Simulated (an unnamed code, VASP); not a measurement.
# Li2O in two plane-wave programs, part 2 of 2

Aim: how closely do two programs agree when they are given the same cell, functional and k mesh? The cell is taken from a series of VASP runs on this material, whose earlier steps may have relaxed, scaled or displaced it; both programs get it as it stands.

VASP 6.6.1 and the unnamed code.

So far. Step 4 (Side by side): The walks stopped with 0.03 GPa left in the unnamed code and 0.02 GPa in VASP; each walk ends within a tolerance, so the volume difference is uncertain by about these residues over the bulk modulus, most in soft cells.

## 5. VASP: relaxation of cell and atoms, r2SCAN with rVV10

Level of this step: r2SCAN with rVV10; plane waves and PAW (O, Li_sv) (VASP).

The relaxed volume is the usual yardstick between codes: its relative difference is about their pressure difference at one cell divided by the bulk modulus. The cell compared in this pair holds 23.68 Å³, against 24.59 Å³ for the pair before.

INCAR reads:

```
SYSTEM = Li2O
PREC = Accurate
ENCUT = 650
EDIFF = 1E-06
NELM = 100
ISMEAR = 0
SIGMA = 0.03
LREAL = .FALSE.
ALGO = Normal
METAGGA = R2SCAN
LUSE_VDW = .TRUE.
IVDW_NL = 2
BPARAM = 11.95
CPARAM = 0.0093
LASPH = .TRUE.
NBANDS = 12
LORBIT = 11
LWAVE = .FALSE.
LCHARG = .FALSE.
KPAR = 4
IBRION = 2
NSW = 50
ISIF = 3
EDIFFG = -0.006
```

POSCAR reads:

```
Li2O
1.0
    0.0000000000      2.2792855100      2.2792855100
    2.2792855100      0.0000000000      2.2792855100
    2.2792855100      2.2792855100      0.0000000000
O Li
1 2
Direct
    0.0000000000      0.0000000000      0.0000000000
    0.7500000000      0.7500000000      0.7500000000
    0.2500000000      0.2500000000      0.2500000000
```

KPOINTS reads:

```
Automatic mesh
0
Gamma
8 8 8
0 0 0
```

Potentials, in the order of the species: O and Li_sv (PBE family, release 64).

Started as:

```console
mpirun -np 4 vasp_std
```

Numbers of over 12 decimals in the logs are rounded to 6 here.

What it wrote:

```text
[banner, memory and clock lines left out]
running    4 mpi-ranks, on    1 nodes
[...]
|                                                                             |
|               ----> ADVICE to this user running VASP <----                  |
|                                                                             |
|     You have switched on vdW-DFT.                                           |
|     This routine was written and supplied by Jiri Klimes. We recommend      |
|     that you carefully read and cite the following publications:            |
|       J. Klimes, D.R. Bowler, A. Michelides                                 |
|          J. Phys.: Cond Matt. 22 022201 (2010)                              |
|       J. Klimes, D.R. Bowler, A. Michelides                                 |
|          Phys. Rev. B. 83, 195131 (2011)                                    |
|     and references therein.                                                 |
|                                                                             |

[...]
DAV:  15    -0.164832698030E+02    0.32393E-05   -0.10693E-07   396   0.323E-03    0.375E-04
Total rVV10 correction in eV:      0.3534642    12.0026962
Total rVV10 correction in eV:      0.3534642    12.0026962
Total rVV10 correction in eV:      0.3534642    12.0026962
Total rVV10 correction in eV:      0.3534642    12.0026962
DAV:  16    -0.164832663418E+02    0.34612E-05   -0.86884E-09   384   0.830E-04    0.118E-04
Total rVV10 correction in eV:      0.3534639    12.0026962
Total rVV10 correction in eV:      0.3534639    12.0026962
Total rVV10 correction in eV:      0.3534639    12.0026962
Total rVV10 correction in eV:      0.3534639    12.0026962
DAV:  17    -0.164832658441E+02    0.49773E-06   -0.44527E-09   384   0.472E-04
Total rVV10 correction in eV:      0.3534639    12.0026962
Total rVV10 correction in eV:      0.3534639    12.0026962
Total rVV10 correction in eV:      0.3534639    12.0026962
Total rVV10 correction in eV:      0.3534639    12.0026962
Total rVV10 correction in eV:      0.3534637    12.0026962
Total rVV10 correction in eV:      0.3534637    12.0026962
Total rVV10 correction in eV:      0.3534637    12.0026962
Total rVV10 correction in eV:      0.3534637    12.0026962
   1 F= -.16483266E+02 E0= -.16483266E+02  d E =-.164833E+02
[...]
reached required accuracy - stopping structural energy minimisation
```

Parts of OUTCAR (step 5):

```text
  Total       -0.0022476     -0.0022476     -0.0022476      0.0000000      0.0000000     -0.0000000
  in kB       -0.1520590     -0.1520590     -0.1520590      0.0000000      0.0000000     -0.0000000
  external PRESSURE =      -0.1520590 kB  Pullay stress =       0.0000000 kB

 POSITION                                       TOTAL-FORCE (eV/Angst)
 -----------------------------------------------------------------------------------
      0.00000      0.00000      0.00000         0.000000     -0.000000     -0.000000
      3.41893      3.41893      3.41893         0.000000     -0.000000     -0.000000
      1.13964      1.13964      1.13964        -0.000000      0.000000      0.000000
 -----------------------------------------------------------------------------------
    total drift:                                0.000000      0.000000      0.000000

  FREE ENERGIE OF THE ION-ELECTRON SYSTEM (eV)
  ---------------------------------------------------
  free  energy   TOTEN  =       -16.4832658441 eV

  energy  without entropy=      -16.4832658441  energy(sigma->0) =      -16.48326584

[... 2 parts as in an earlier step ...]

[... 2 further parts left out ...]
[key lines of the parts left out:]
E-fermi :   1.4125
```

## 6. The unnamed code: relaxation of cell and atoms, r2SCAN with rVV10

The same cell, functional, mesh and smearing now go to the unnamed code, which takes its cutoff from its data sets.

The cell is taken from a series of VASP runs on this material, whose earlier steps may have relaxed, scaled or displaced it; both programs get it as it stands.

input.yaml reads:

```yaml
crystal:
  lattice:
    - [0.0, 2.27928551, 2.27928551]
    - [2.27928551, 0.0, 2.27928551]
    - [2.27928551, 2.27928551, 0.0]
  atoms:
    - { symbol: O, position: [0.0, 0.0, 0.0] }
    - { symbol: Li, position: [0.75, 0.75, 0.75] }
    - { symbol: Li, position: [0.25, 0.25, 0.25] }
hamiltonian:
  xc: r2scan
  pseudopotentials: { kind: paw }
  dispersion: rvv10
kpoints:
  mp_grid: { grid: [8, 8, 8] }
scf:
  occupations: { method: gaussian, width: 0.03 }
relax:
  f_tol: 0.01
  max_steps: 60
  cell: { stress_tol: 0.05 }
output:
  forces: true
  stress: true
```

Started as:

```console
dft run input.yaml --threads 4 --pin off --max-ram 9216MiB --backend cpu --events-out ev --progress --plain --runs-dir out
```

What it wrote:

```text
[...]
Crystal: 3 atoms, lattice volume = 23.682 Å³
Basis set: ecut = 500 eV, 609 PW (Γ), exchange–correlation on 108×108×108 points (64 copies of the dense FFT grid, shifted against one another)
Bands: 10, of which v1, the nominal top of the filled ones, is band 6 counted from 1 (5 counted from 0)
Symmetry: 48 space group operations
[...]
k-points: 29 of 512
[...]
-0.000000       0.000000       0.004147
  P = ⅓ Tr σ = 0.0041 GPa (0.041 kbar)
--- Relaxed structure (3 steps of the walk, 3 accepted, 1 SCFs on fresh bases) ---
[...]
cell:  # Å, volume = 23.7360 Å³
    - [0, 2.281005, 2.281005]
    - [2.281005, 0, 2.281005]
    - [2.281005, 2.281005, 0]
  atoms:
    - { symbol: O, position: [0, 0, 0] }
    - { symbol: Li, position: [0.75, 0.75, 0.75] }
    - { symbol: Li, position: [0.25, 0.25, 0.25] }
[key lines of the parts left out:]
SCF converged after 4 iterations
Free energy (F): -981.737401 eV
Fermi energy:    5.634134 eV
```

Elapsed: 2.6 s, on 4 threads of Arm Neoverse V1, shared host; peak memory 0.38 GiB; 8.6 s of CPU time.

## 7. Differences

What differs besides the data sets and the points named for the pairs above, as far as they apply: VASP keeps PBE cores, the unnamed code makes them for the functional; the cutoff is 500 eV in the unnamed code and 650 eV in VASP. Total energies have different zeros and are not compared.

Compared:

```csv
quantity,unnamed code,VASP,difference
volume (Å³),23.74,23.68,+0.23 %
"edge a after relaxation, in the typed setting (Å)",3.226,3.223,+0.07 %
```

The walks stopped with 0.00 GPa left in the unnamed code and -0.02 GPa in VASP; each walk ends within a tolerance, so the volume difference is uncertain by about these residues over the bulk modulus, most in soft cells.

## 8. Summary of results

```yaml
difference_in_volume_relaxation_of_cell_and_atoms_pbe: 0.62 %
difference_in_volume_relaxation_of_cell_and_atoms_r2scan_with_rvv10: 0.23 %
```

In words: The difference in volume is 0.62 % (relaxation of cell and atoms, PBE), within the 1.2 % picked in this series as the mark of a large difference, as far as the stopping tolerances let one tell. How closely two codes agree says nothing of how well the functional describes the real material.

[Lines on the potential files, build, host, timing and source positions are cut from VASP's logs without a mark.]

[Logs are printed without paths, hosts, clocks, repeated set-up lines and the standing remarks that a program may print on its own settings, such as how far it seeks lower states.]

[Hosts, paths, dates, database ids (printed as entryN), source tags and the programs' standing remarks are cut or masked in the printed files.]
